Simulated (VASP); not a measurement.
# SrIr2 (Fd-3m) in VASP: single point with r2SCAN

Aim: the single point of SrIr2 with r2SCAN.

Program: VASP 6.6.1. These are calculated values, not measurements. Logs are shortened: lines on timing, memory, paths and dates and some standing lists are left out, and cuts for length are marked.

### Step 1. The crystal as given

It takes space group Fd-3m (No. 227, cubic). Conventional cell: a = 7.700 Å, b = 7.700 Å, c = 7.700 Å, α = 90.00°, β = 90.00°, γ = 90.00°. Sr (site symmetry -43m) is surrounded by 12 Ir at 3.19 Å and 4 Sr at 3.33 Å. Ir (site symmetry -3m) has 6 Ir at 2.72 Å as nearest neighbours.

### Step 2. Single point, r2SCAN

Contents of POSCAR:

```
SrIr2
1.0
    0.0000000000      3.8500000000      3.8500000000
    3.8500000000      0.0000000000      3.8500000000
    3.8500000000      3.8500000000      0.0000000000
Sr Ir
2 4
Direct
    0.0000000000      0.0000000000      0.0000000000
    0.2500000000      0.2500000000      0.2500000000
    0.6250000000      0.6250000000      0.6250000000
    0.1250000000      0.6250000000      0.6250000000
    0.6250000000      0.6250000000      0.1250000000
    0.6250000000      0.1250000000      0.6250000000
```

Contents of INCAR.step1:

```
ALGO = Normal
EDIFF = 1E-4
ENCUT = 520
GGA = PE
ISMEAR = 0
LASPH = T
LCHARG = F
LREAL = F
LWAVE = T
NBANDS = 37
NELM = 60
PREC = Accurate
SIGMA = 0.1
```

Contents of INCAR.step2:

```
ALGO = Normal
EDIFF = 1E-6
ENCUT = 520
ISIF = 2
ISMEAR = 0
ISTART = 1
LASPH = T
LCHARG = F
LMIXTAU = T
LREAL = F
LWAVE = F
METAGGA = R2SCAN
NBANDS = 37
NELM = 60
PREC = Accurate
SIGMA = 0.1
```

Contents of KPOINTS:

```
k-points
0
Gamma
  4 4 4
```

Potentials or basis: VASP PAW PBE potentials, release 64 (Sr_sv, Ir).

Command:

```bash
> cat potpaw_PBE.64/Sr_sv/POTCAR potpaw_PBE.64/Ir/POTCAR > POTCAR
> cp INCAR.step1 INCAR
> mpirun -np 1 vasp_std > vasp.out
> cp INCAR.step2 INCAR
> mpirun -np 1 vasp_std > vasp.out
```

OUTCAR:

```text
EDIFF = 1E-6
   ENCUT = 520
   ISIF = 2
   ISMEAR = 0
   ISTART = 1
   LASPH = T
   LREAL = F
   METAGGA = R2SCAN
   NELM = 60
   PREC = Accurate

 ion  position               nearest neighbor table
   1  0.000  0.000  0.000-   3 3.19   5 3.19   6 3.19   3 3.19   4 3.19   5 3.19   3 3.19   4 3.19
                             6 3.19   4 3.19   5 3.19   6 3.19   2 3.33   2 3.33   2 3.33   2 3.33
   2  0.250  0.250  0.250-   4 3.19   5 3.19   6 3.19   3 3.19   4 3.19   6 3.19   3 3.19   4 3.19
                             5 3.19   3 3.19   5 3.19   6 3.19   1 3.33   1 3.33   1 3.33   1 3.33
   3  0.625  0.625  0.625-   4 2.72   5 2.72   6 2.72   5 2.72   6 2.72   4 2.72   1 3.19   2 3.19
                             1 3.19   2 3.19   1 3.19   2 3.19
   4  0.125  0.625  0.625-   3 2.72   5 2.72   6 2.72   3 2.72   5 2.72   6 2.72   2 3.19   1 3.19
                             1 3.19   2 3.19   2 3.19   1 3.19
   5  0.625  0.625  0.125-   3 2.72   3 2.72   4 2.72   6 2.72   6 2.72   4 2.72   1 3.19   2 3.19
                             1 3.19   2 3.19   1 3.19   2 3.19
   6  0.625  0.125  0.625-   3 2.72   5 2.72   3 2.72   4 2.72   5 2.72   4 2.72   2 3.19   1 3.19
                             2 3.19   2 3.19   1 3.19   1 3.19

  LATTYP: Found a face centered cubic cell.
 ALAT       =     7.7000000000

  Lattice vectors:

 A1 = (   0.0000000000,   3.8500000000,   3.8500000000)
 A2 = (   3.8500000000,   0.0000000000,   3.8500000000)
 A3 = (   3.8500000000,   3.8500000000,   0.0000000000)

Analysis of symmetry for initial positions (statically):
=====================================================================
 Subroutine PRICEL returns:
 Original cell was already a primitive cell.

 Routine SETGRP: Setting up the symmetry group for a
 face centered cubic supercell.

 Subroutine GETGRP returns: Found 48 space group operations
 (whereof 24 operations were pure point group operations)
 out of a pool of 48 trial point group operations.

The static configuration has the point symmetry T_d .
 The point group associated with its full space group is O_h .

Analysis of symmetry for dynamics (positions and initial velocities):
=====================================================================
 Subroutine PRICEL returns:
 Original cell was already a primitive cell.

 Routine SETGRP: Setting up the symmetry group for a
 face centered cubic supercell.

 Subroutine GETGRP returns: Found 48 space group operations
 (whereof 24 operations were pure point group operations)
 out of a pool of 48 trial point group operations.

The dynamic configuration has the point symmetry T_d .
[... 96 lines left out ...]
   NFREE  =      0    steps in history (QN), initial steepest desc. (CG)
   ISIF   =      2    stress and relaxation
   ISYM   =      2    0-nonsym 1-usesym 2-fastsym
   POTIM  = 0.5000    time-step for ionic-motion
   TEBEG  =    0.0;   TEEND  =   0.0 temperature during run
   PSTRESS=    0.0 pullay stress
   NELECT =      56.0000    total number of electrons
   NUPDOWN=      -1.0000    fix difference up-down
   EMIN   =  10.00;   EMAX   =-10.00  energy-range for DOS
   EFERMI =   0.00;   METHOD = LEGACY
   ISMEAR =     0;   SIGMA  =   0.10  broadening in eV -4-tet -1-fermi 0-gaus
   EFERMI_NEDOS =   21; number of points for ismear=-14 and -15
   IALGO  =     38    algorithm
   IMIX   =      4    mixing-type and parameters
     AMIX     =   0.40;   BMIX     =  1.00
     AMIX_MAG =   1.60;   BMIX_MAG =  1.00
  volume/ion in A,a.u.               =      19.02       128.37
  Fermi-wavevector in a.u.,A,eV,Ry     =   1.291220  2.440051 22.684287  1.667248
  Thomas-Fermi vector in A             =   2.423003
   LORBIT       =      0    0 simple, 1 ext, 2 COOP (PROOUT), +10 PAW based schemes
   METAGGA = R2SCAN    functional components
   LHFCALC =     F    Hartree Fock is set to
   AEXX    =    0.0000 exact exchange contribution
   IVDW    =     0    specifies the selected vdW correction
   LEPSILON=     F    determine dielectric tensor
   LRPA    =     F    only Hartree local field effects (RPA)
 non-spin polarized calculation
 Gauss-broadening in eV      SIGMA  =   0.10
  energy-cutoff  :      520.00
  volume of cell :      114.13
 maximum number of plane-waves:      3119
   NGX = 21   NGY = 21   NGZ = 21

 number of electron      56.0000000 magnetization

 Free energy of the ion-electron system (eV)
  ---------------------------------------------------
  ext. energy  EPLUGINS =         0.00000000
  ---------------------------------------------------
  free energy    TOTEN  =      -241.66857809 eV

  energy without entropy =     -241.64131483  energy(sigma->0) =     -241.65494646

 E-fermi :   5.8558     XC(G=0): -12.7385

 val. band max:        5.8431989771   @ k =   0.5000   0.2500   0.0000
 cond. band min:       5.9385553674   @ k =   0.5000   0.0000   0.0000
 fundamental gap:      0.0953563902
 Fermi energy:         5.8558042636

 k-point     1 :       0.0000    0.0000    0.0000
  band No.  band energies     occupation
      1     -29.5898      2.00000
      2     -29.3815      2.00000
      3     -11.3471      2.00000
      4     -11.3471      2.00000
      5     -11.3471      2.00000
      6     -10.8256      2.00000
[... 309 lines left out ...]
     36      10.5855      0.00000
     37      11.8288      0.00000

------------------------ aborting loop because EDIFF is reached ----------------------------------------

  FORCE on cell =-STRESS in cart. coord.  units (eV):
  Direction    XX          YY          ZZ          XY          YZ          ZX
  --------------------------------------------------------------------------------------
  -------------------------------------------------------------------------------------
  Total        0.4857187      0.4857187      0.4857187     -0.0000000     -0.0000000     -0.0000000
  in kB        6.8184116      6.8184116      6.8184116     -0.0000000     -0.0000000     -0.0000000
  external PRESSURE =       6.8184116 kB  Pullay stress =       0.0000000 kB

 VOLUME and BASIS-vectors are now :
 -----------------------------------------------------------------------------
  energy-cutoff  :      520.00
  volume of cell :      114.13
      direct lattice vectors                 reciprocal lattice vectors
     0.000000000  3.850000000  3.850000000    -0.129870130  0.129870130  0.129870130
     3.850000000  0.000000000  3.850000000     0.129870130 -0.129870130  0.129870130
     3.850000000  3.850000000  0.000000000     0.129870130  0.129870130 -0.129870130

 POSITION                                       TOTAL-FORCE (eV/Angst)
 -----------------------------------------------------------------------------------
      0.00000      0.00000      0.00000         0.000000      0.000000      0.000000
      1.92500      1.92500      1.92500        -0.000000     -0.000000     -0.000000
      4.81250      4.81250      4.81250         0.000000     -0.000000     -0.000000
      4.81250      2.88750      2.88750         0.000000     -0.000000     -0.000000
      2.88750      2.88750      4.81250         0.000000     -0.000000     -0.000000
      2.88750      4.81250      2.88750         0.000000     -0.000000     -0.000000
 -----------------------------------------------------------------------------------
    total drift:                                0.000000      0.000000      0.000000

  FREE ENERGIE OF THE ION-ELECTRON SYSTEM (eV)
  ---------------------------------------------------
  free  energy   TOTEN  =      -241.6685780901 eV

  energy  without entropy=     -241.6413148335  energy(sigma->0) =     -241.65494646
```

Wall time 95 s (1 thread of AMD EPYC 9R45 (Zen 5), shared host); peak memory 0.24 GiB.

Results:

```
Free energy            : -241.6686 eV
Pressure               : 0.7 GPa
Band gap on the k mesh : none (metal or under the smearing width)
```

Caveat: the PAW data sets were made with another functional, which shifts forces and pressure a little. The run has no spin-orbit coupling, so splittings on Ir are missing.
